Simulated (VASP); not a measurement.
# YBiO2F2 (P1) in VASP: notebook

The runs below take YBiO2F2 through single point, with PBEsol.

Program: VASP 6.6.1. These are calculated values, not measurements. Logs are shortened: lines on timing, memory, paths and dates and some standing lists are left out, and cuts for length are marked.

## (1) The cell of the first run

The typed cell holds 18 atoms: a = 5.592 Å, b = 5.652 Å, c = 8.843 Å, α = 90.00°, β = 108.43°, γ = 90.00°.

## (2) Single point, PBEsol

INCAR reads:

```
SYSTEM = YBiO2F2
PREC = Accurate ; ENCUT = 520
EDIFF = 1E-6 ; ISMEAR = -1
SIGMA = 0.0689 ; LREAL = Auto
LASPH = .TRUE. ; NELM = 100
ALGO = Normal ; ISIF = 2
LWAVE = .FALSE. ; LCHARG = .FALSE.
GGA = PS ; NBANDS = 93
```

KPOINTS reads:

```
Automatic mesh
0
Gamma
  2 2 2
  0.5 0.5 0.5
```

POSCAR reads:

```
YBiO2F2
1.0
   -3.9544911423     -3.9544911423      0.0000000000
    0.0000000000      0.0000000000      5.6519982757
   -3.9544911423      7.9089822846      0.0000000000
Y Bi O F
3 3 6 6
Direct
    0.6480101336     -0.0017372617      0.3418578062
    0.3526261534     -0.0155251286      0.6590481319
    0.0122905826     -0.0014232135      0.0123836413
    0.1631234741      0.4929148708      0.3357804124
    0.8305704953      0.4884601632      0.6726484490
    0.4679237522      0.5067662551     -0.0035922026
    0.4344574152      0.7731907879      0.4899578556
    0.1578745054      0.7279421895      0.8416379117
    0.7723134423      0.7252932149      0.1657364525
    0.3005750400      0.2473535786      0.1804231293
   -0.0192425938      0.2453564089      0.5126643590
    0.6158162738      0.2553695047      0.7907763319
    0.5055798403      0.2484103730      0.4875082357
    0.1285078952      0.1966895505      0.8425166594
    0.8082759286      0.2089480468      0.1702770283
    0.2967384739      0.8088102255      0.1618785604
   -0.0551577920      0.7572166146      0.4852538370
    0.6556428897      0.7740510146      0.8587324836
```

Potentials or basis: VASP PAW PBE potentials, release 64 (Y_sv, Bi_d, O, F).

Launch:

```sh
cat potpaw_PBE.64/Y_sv/POTCAR potpaw_PBE.64/Bi_d/POTCAR potpaw_PBE.64/O/POTCAR potpaw_PBE.64/F/POTCAR > POTCAR
mpirun -np 1 vasp_std > vasp.out
```

OUTCAR:

```text
SYSTEM = YBiO2F2
   PREC = Accurate
   ENCUT = 520
   EDIFF = 1E-6
   ISMEAR = -1
   LREAL = Auto
   LASPH = .TRUE.
   NELM = 100
   ISIF = 2
   GGA = PS

 ion  position               nearest neighbor table
   1  0.648  0.998  0.342-  17 2.21  13 2.22  15 2.32  16 2.36   7 2.40  11 2.43   9 2.44  10 2.46
                             2 3.68   3 3.82   4 3.88   5 3.92   4 3.93   5 4.00   6 4.01   4 4.03
   2  0.353  0.984  0.659-   7 2.07  12 2.19  18 2.35  13 2.47  11 2.54  14 2.63  17 2.64   8 2.65
                             1 3.68   5 3.85   5 3.88   4 3.89   6 3.92   4 3.95   3 4.01   1 4.05
   3  0.012  0.999  0.012-  16 2.02  14 2.13  10 2.30  15 2.38  18 2.39   8 2.46   9 2.68  12 2.85
                             6 3.80   1 3.82   6 3.87   4 3.89   4 3.94   5 3.97   2 4.01   1 4.05
   4  0.163  0.493  0.336-  10 2.25   7 2.32  13 2.40  11 2.54  17 2.55   9 2.59  15 2.61  16 2.61
                             1 3.88   2 3.89   6 3.89   3 3.89   1 3.93   3 3.94   2 3.95   1 4.03
   5  0.831  0.488  0.673-  12 2.25  11 2.31   8 2.38  13 2.44  17 2.48  14 2.48  18 2.70   7 2.80
                             6 3.80   2 3.85   2 3.88   1 3.92   3 3.97   1 4.00   3 4.05   2 4.08
   6  0.468  0.507  0.996-   8 2.22   9 2.25  18 2.38  10 2.58  16 2.62  14 2.63  12 2.64  15 2.64
                             5 3.80   3 3.80   3 3.87   4 3.89   2 3.92   1 4.01   1 4.08   3 4.09
   7  0.434  0.773  0.490-   2 2.07   4 2.32   1 2.40   5 2.80
   8  0.158  0.728  0.842-   6 2.22   5 2.38   3 2.46   2 2.65
   9  0.772  0.725  0.166-   6 2.25   1 2.44   4 2.59   3 2.68
  10  0.301  0.247  0.180-   4 2.25   3 2.30   1 2.46   6 2.58
  11  0.981  0.245  0.513-   5 2.31   1 2.43   4 2.54   2 2.54
  12  0.616  0.255  0.791-   2 2.19   5 2.25   6 2.64   3 2.85
  13  0.506  0.248  0.488-   1 2.22   4 2.40   5 2.44   2 2.47
  14  0.129  0.197  0.843-   3 2.13   5 2.48   6 2.63   2 2.63
  15  0.808  0.209  0.170-   1 2.32   3 2.38   4 2.61   6 2.64
  16  0.297  0.809  0.162-   3 2.02   1 2.36   4 2.61   6 2.62
  17  0.945  0.757  0.485-   1 2.21   5 2.48   4 2.55   2 2.64
  18  0.656  0.774  0.859-   2 2.35   6 2.38   3 2.39   5 2.70

  LATTYP: Found a base centered orthorhombic cell.
 ALAT       =     5.5924950057
 B/A-ratio  =     3.0000000000
 C/A-ratio  =     1.0106398432

  Lattice vectors:

 A1 = (   7.9089822846,  -3.9544911423,   0.0000000000)
 A2 = (  -3.9544911423,   7.9089822846,   0.0000000000)
 A3 = (   0.0000000000,   0.0000000000,   5.6519982757)

Analysis of symmetry for initial positions (statically):
=====================================================================
 Subroutine PRICEL returns:
 Original cell was already a primitive cell.

 Routine SETGRP: Setting up the symmetry group for a
 base centered orthorhombic supercell.

 Subroutine GETGRP returns: Found  1 space group operations
 (whereof  1 operations were pure point group operations)
 out of a pool of  8 trial point group operations.

The static configuration has the point symmetry C_1 .

Analysis of symmetry for dynamics (positions and initial velocities):
=====================================================================
 Subroutine PRICEL returns:
 Original cell was already a primitive cell.

 Routine SETGRP: Setting up the symmetry group for a
 base centered orthorhombic supercell.

 Subroutine GETGRP returns: Found  1 space group operations
 (whereof  1 operations were pure point group operations)
 out of a pool of  8 trial point group operations.

The dynamic configuration has the point symmetry C_1 .

 Subroutine INISYM returns: Found  1 space group operations
 (whereof  1 operations are pure point group operations),
 and found     1 'primitive' translations

----------------------------------------------------------------------------------------

                                     Primitive cell

  volume of cell :     265.1579

  direct lattice vectors                    reciprocal lattice vectors
    -3.954491142 -3.954491142  0.000000000    -0.168584691 -0.084292345  0.000000000
     0.000000000  0.000000000  5.651998276     0.000000000  0.000000000  0.176928575
    -3.954491142  7.908982285  0.000000000    -0.084292345  0.084292345  0.000000000

  length of vectors
     5.592495006  5.651998276  8.842511011     0.188483414  0.176928575  0.119207378

  position of ions in fractional coordinates (direct lattice)
     0.648010134  0.998262738  0.341857806
     0.352626153  0.984474871  0.659048132
     0.012290583  0.998576787  0.012383641
     0.163123474  0.492914871  0.335780412
     0.830570495  0.488460163  0.672648449
     0.467923752  0.506766255  0.996407797
[... 10 lines left out ...]
     0.944842208  0.757216615  0.485253837
     0.655642890  0.774051015  0.858732484

  ion indices of the primitive-cell ions
   primitive index   ion index
                 1           1
                 2           2
                 3           3
                 4           4
                 5           5
                 6           6
[... 10 lines left out ...]
                17          17
                18          18

----------------------------------------------------------------------------------------

 KPOINTS: Automatic mesh

Automatic generation of k-mesh.
 Grid dimensions read from file:
 generate k-points for:    2    2    2

 Generating k-lattice:

  Cartesian coordinates                     Fractional coordinates (reciprocal lattice)
    -0.084292345 -0.042146173  0.000000000     0.500000000  0.000000000  0.000000000
     0.000000000  0.000000000  0.088464287     0.000000000  0.500000000  0.000000000
    -0.042146173  0.042146173  0.000000000     0.000000000  0.000000000  0.500000000

  Length of vectors
     0.094241707  0.088464287  0.059603689

  Shift w.r.t. Gamma in fractional coordinates (k-lattice)
     0.500000000  0.500000000  0.500000000

 Subroutine IBZKPT returns following result:
 ===========================================

 Found      8 irreducible k-points:

 Following reciprocal coordinates:
            Coordinates               Weight
  0.250000  0.250000  0.250000      2.000000
 -0.250000  0.250000 -0.250000      2.000000
  0.250000 -0.250000  0.500000      2.000000
 -0.250000 -0.250000  0.500000      2.000000
 -0.250000  0.250000  0.250000      2.000000
  0.250000  0.250000 -0.250000      2.000000
 -0.250000 -0.250000  0.000000      2.000000
  0.250000 -0.250000  0.000000      2.000000
   k-points           NKPTS =      8   k-points in BZ     NKDIM =      8   number of bands    NBANDS=     93
   number of dos      NEDOS =    301   number of ions     NIONS =     18
   total plane-waves  NPLWV = 123480
   dimension x,y,z NGX =    42 NGY =   42 NGZ =   70
   dimension x,y,z NGXF=    84 NGYF=   84 NGZF=  140
   ions per type =               3   3   6   6
   NGX,Y,Z   is equivalent  to a cutoff of  12.49, 12.35, 13.16 a.u.
   NGXF,Y,Z  is equivalent  to a cutoff of  24.97, 24.71, 26.32 a.u.
 SYSTEM =  YBiO2F2
   PREC   = accura    normal or accurate (medium, high low for compatibility)
   ISTART =      0    job   : 0-new  1-cont  2-samecut
   ICHARG =      2    charge: 1-file 2-atom 10-const
   ISPIN  =      1    spin polarized calculation?
   LNONCOLLINEAR =      F non collinear calculations
   LSORBIT =      F    spin-orbit coupling
   LASPH  =      T    aspherical Exc in radial PAW
   ENCUT  =  520.0 eV  38.22 Ry    6.18 a.u.  10.40 10.51 16.44*2*pi/ulx,y,z
   NELM   =    100;   NELMIN=  2; NELMDL= -5     # of ELM steps
   EDIFF  = 0.1E-05   stopping-criterion for ELM
   LREAL  =      T    real-space projection
   EDIFFG = 0.1E-04   stopping-criterion for IOM
   NSW    =      0    number of steps for IOM
   IBRION =     -1    ionic relax: 0-MD 1-quasi-New 2-CG
   NFREE  =      0    steps in history (QN), initial steepest desc. (CG)
   ISIF   =      2    stress and relaxation
   ISYM   =      2    0-nonsym 1-usesym 2-fastsym
   POTIM  = 0.5000    time-step for ionic-motion
   TEBEG  =    0.0;   TEEND  =   0.0 temperature during run
   PSTRESS=    0.0 pullay stress
   NELECT =     156.0000    total number of electrons
   NUPDOWN=      -1.0000    fix difference up-down
   EMIN   =  10.00;   EMAX   =-10.00  energy-range for DOS
   EFERMI =   0.00;   METHOD = LEGACY
   ISMEAR =    -1;   SIGMA  =   0.07  broadening in eV -4-tet -1-fermi 0-gaus
   EFERMI_NEDOS =   21; number of points for ismear=-14 and -15
   IALGO  =     38    algorithm
   IMIX   =      4    mixing-type and parameters
     AMIX     =   0.40;   BMIX     =  1.00
     AMIX_MAG =   1.60;   BMIX_MAG =  1.00
  volume/ion in A,a.u.               =      14.73        99.41
  Fermi-wavevector in a.u.,A,eV,Ry     =   1.371771  2.592271 25.602830  1.881755
  Thomas-Fermi vector in A             =   2.497438
   LORBIT       =      0    0 simple, 1 ext, 2 COOP (PROOUT), +10 PAW based schemes
   GGA     = PS    functional components
   LHFCALC =     F    Hartree Fock is set to
   AEXX    =    0.0000 exact exchange contribution
   IVDW    =     0    specifies the selected vdW correction
   LEPSILON=     F    determine dielectric tensor
   LRPA    =     F    only Hartree local field effects (RPA)
 non-spin polarized calculation
  energy-cutoff  :      520.00
  volume of cell :      265.16
 maximum number of plane-waves:      7143
 NGX is ok and might be reduce to    42
   NGX = 21   NGY = 21   NGZ = 33

 number of electron     155.9999995 magnetization

 Free energy of the ion-electron system (eV)
  ---------------------------------------------------
  ext. energy  EPLUGINS =         0.00000000
  ---------------------------------------------------
  free energy    TOTEN  =      -125.42652620 eV

  energy without entropy =     -125.42652620  energy(sigma->0) =     -125.42652620

 E-fermi :   5.2497     XC(G=0): -10.5337

 val. band max:        3.5788555403   @ k =  -0.2500   0.2500   0.2500
 cond. band min:       6.8822738135   @ k =  -0.2500   0.2500   0.2500
 fundamental gap:      3.3034182732
 Fermi energy:         5.2497198219

 k-point     1 :       0.2500    0.2500    0.2500
  band No.  band energies     occupation
      1     -37.4106      2.00000
      2     -37.2458      2.00000
      3     -37.1473      2.00000
      4     -20.8716      2.00000
      5     -20.2153      2.00000
      6     -19.9483      2.00000
[... 733 lines left out ...]
     89       9.1387      0.00000
     90       9.2850      0.00000
 [bands above 90 left out]

------------------------ aborting loop because EDIFF is reached ----------------------------------------

  FORCE on cell =-STRESS in cart. coord.  units (eV):
  Direction    XX          YY          ZZ          XY          YZ          ZX
  --------------------------------------------------------------------------------------
  -------------------------------------------------------------------------------------
  Total       -3.4126819     -5.7120653     -5.2848729     -1.3677774     -0.1363750      3.0175045
  in kB      -20.6206289    -34.5143150    -31.9330678     -8.2645940     -0.8240258     18.2328271
  external PRESSURE =     -29.0226706 kB  Pullay stress =       0.0000000 kB

 VOLUME and BASIS-vectors are now :
 -----------------------------------------------------------------------------
  energy-cutoff  :      520.00
  volume of cell :      265.16
      direct lattice vectors                 reciprocal lattice vectors
    -3.954491142 -3.954491142  0.000000000    -0.168584691 -0.084292345  0.000000000
     0.000000000  0.000000000  5.651998276     0.000000000  0.000000000  0.176928575
    -3.954491142  7.908982285  0.000000000    -0.084292345  0.084292345  0.000000000

 POSITION                                       TOTAL-FORCE (eV/Angst)
 -----------------------------------------------------------------------------------
     -3.91442      0.14120      5.64218         0.094412     -1.010584     -0.031323
     -4.00066      3.81794      5.56425         0.789050      1.957794      1.073546
     -0.09757      0.04934      5.64395         2.068348      1.034713      0.513524
     -1.97291      2.01061      2.78595         1.253386      1.070538     -0.125982
     -5.94447      2.03548      2.76078        -0.064624     -0.259159     -0.444982
     -5.79069      6.03017      2.86424        -0.892889     -0.318087     -0.328052
[... 10 lines left out ...]
     -5.65530      0.10149      4.27979        -0.525168      0.244545      0.421694
     -5.98858      4.19897      4.37493         0.361756     -0.751656      0.389873
 -----------------------------------------------------------------------------------
    total drift:                               -0.000995     -0.013459      0.007734

  FREE ENERGIE OF THE ION-ELECTRON SYSTEM (eV)
  ---------------------------------------------------
  free  energy   TOTEN  =      -125.4265262039 eV

  energy  without entropy=     -125.4265262037  energy(sigma->0) =     -125.42652620
```

Run time: 6.4 min. Hardware: 1 thread of Intel Xeon Platinum 8488C (Sapphire Rapids), shared host; peak memory 0.42 GiB.

What came out:

```yaml
Free_energy: -125.4265 eV
Pressure: -2.9 GPa
Largest_force: 2.369 eV/Å
Band_gap_on_the_k_mesh: 3.30 eV
```

Forces in eV/Å, atoms in the order of the input:
```
Y    0.094 -1.011 -0.031
Y    0.789  1.958  1.074
Y    2.068  1.035  0.514
Bi   1.253  1.071 -0.126
Bi  -0.065 -0.259 -0.445
Bi  -0.893 -0.318 -0.328
O   -0.641 -1.180 -0.412
O    0.063 -0.016  0.203
O   -0.467 -0.147  0.169
O    0.166 -0.577  0.434
O   -0.494 -0.579 -0.160
O   -0.812  0.562  0.062
F    0.373  0.613 -0.213
F    0.070 -0.626  0.392
F    0.050 -0.229 -0.349
F   -1.392  0.211 -1.594
F   -0.525  0.245  0.422
F    0.362 -0.752  0.390
```

Stress tensor (GPa, compression positive):
```
-2.06 -0.83  1.82
-0.83 -3.45 -0.08
 1.82 -0.08 -3.19
```

Caveat: the k points lie up to 0.59 Å⁻¹ apart; the atoms stand as in a frame of molecular dynamics; the PAW data sets were made with another functional, which shifts forces and pressure a little; spin-orbit coupling is left out, which moves the levels of the heavy elements; a shifted mesh leaves out Γ, where band edges can lie. A k mesh can miss the band edges.

## (3) Single point, PBEsol

INCAR reads:

```
SYSTEM = YBiO2F2
ALGO = Normal
EDIFF = 1E-6
ENCUT = 520
GGA = PS
ISIF = 2
ISMEAR = -1
LASPH = .TRUE.
LCHARG = .TRUE.
LELF = .TRUE.
LREAL = Auto
LVHAR = .TRUE.
LWAVE = .FALSE.
NBANDS = 93
NELM = 100
PREC = Accurate
SIGMA = 0.0689
```

KPOINTS is that of step 2.

POSCAR reads:

```
YBiO2F2
1.0
   -3.9544911423     -3.9544911423      0.0000000000
    0.0000000000      0.0000000000      5.6519982757
   -3.9544911423      7.9089822846      0.0000000000
Y Bi O F
3 3 6 6
Direct
    0.6300463390     -0.0109899184      0.3203512886
    0.3327946090      0.0181362405      0.6520216063
   -0.0305320362     -0.0107054173      0.0173308434
    0.1463728149      0.4956616870      0.3504797331
    0.8331791748      0.4780436703      0.6776546557
    0.4574784133      0.4953149069      0.0038871415
    0.4801707556      0.7338648736      0.4987379992
    0.1097727413      0.7208514230      0.8176467086
    0.8286179474      0.7501826422      0.1569384389
    0.2781695446      0.2468877257      0.1604251918
   -0.0016951191      0.2433887862      0.5019240812
    0.5814523919      0.2765828869      0.8002419408
    0.4693477028      0.2004744065      0.4941191158
    0.1162069447      0.2122633344      0.8265646702
    0.7815896463      0.1904972273      0.1495387511
    0.3282305156      0.7645931207      0.1807272561
   -0.0268922927      0.7665044801      0.4904616709
    0.6377762842      0.8480655454      0.8327370614
```

Potentials or basis: VASP PAW PBE potentials, release 64 (Y_sv, Bi_d, O, F).

Launch:

```sh
cat potpaw_PBE.64/Y_sv/POTCAR potpaw_PBE.64/Bi_d/POTCAR potpaw_PBE.64/O/POTCAR potpaw_PBE.64/F/POTCAR > POTCAR
mpirun -np 1 vasp_std > vasp.out
```

Run time: 5.4 min. Hardware: 1 thread of Intel Xeon Platinum 8488C (Sapphire Rapids), shared host; peak memory 0.42 GiB.

It converged, with:

```yaml
Free_energy: -125.4131 eV
Pressure: -2.4 GPa
Largest_force: 2.503 eV/Å
Band_gap_on_the_k_mesh: 3.05 eV
```

Forces on the atoms (eV/Å):
```
Y   -1.244  0.561 -0.191
Y    1.081  1.709 -1.476
Y   -0.042 -1.711 -0.371
Bi  -0.147 -0.178  0.430
Bi   1.436 -0.134  0.656
Bi   0.920 -1.062 -0.187
O    0.401 -0.045  0.115
O   -1.927  0.612  0.146
O    0.234  1.134 -0.849
O   -0.650 -0.596 -0.125
O    0.704 -0.029  0.107
O   -1.294  0.868  1.447
F    0.080 -2.034  0.534
F   -0.504  0.327 -0.648
F    0.194  0.805  1.063
F    0.804 -0.483  0.228
F    0.262 -0.008  0.400
F   -0.304  0.263 -1.279
```

Stress tensor (GPa, compression positive):
```
-3.33 -0.18  0.53
-0.18 -2.76 -0.70
 0.53 -0.70 -1.20
```

Levels at points of the mesh, in eV from the valence-band top:
```tsv
k point	band 74	band 75	band 76	band 77	band 78	band 79	band 80	band 81	band 82	band 83
(0.25, 0.25, 0.25)	-1.32	-1.10	-0.79	-0.39	0.00	3.23	3.48	3.62	4.04	4.17
```

Caveat: the k points lie up to 0.59 Å⁻¹ apart; the atoms stand as in a frame of molecular dynamics; the PAW data sets were made with another functional, which shifts forces and pressure a little; spin-orbit coupling is left out, which moves the levels of the heavy elements; a shifted mesh leaves out Γ, where band edges can lie.

(Part 1 of 2 ends here.)
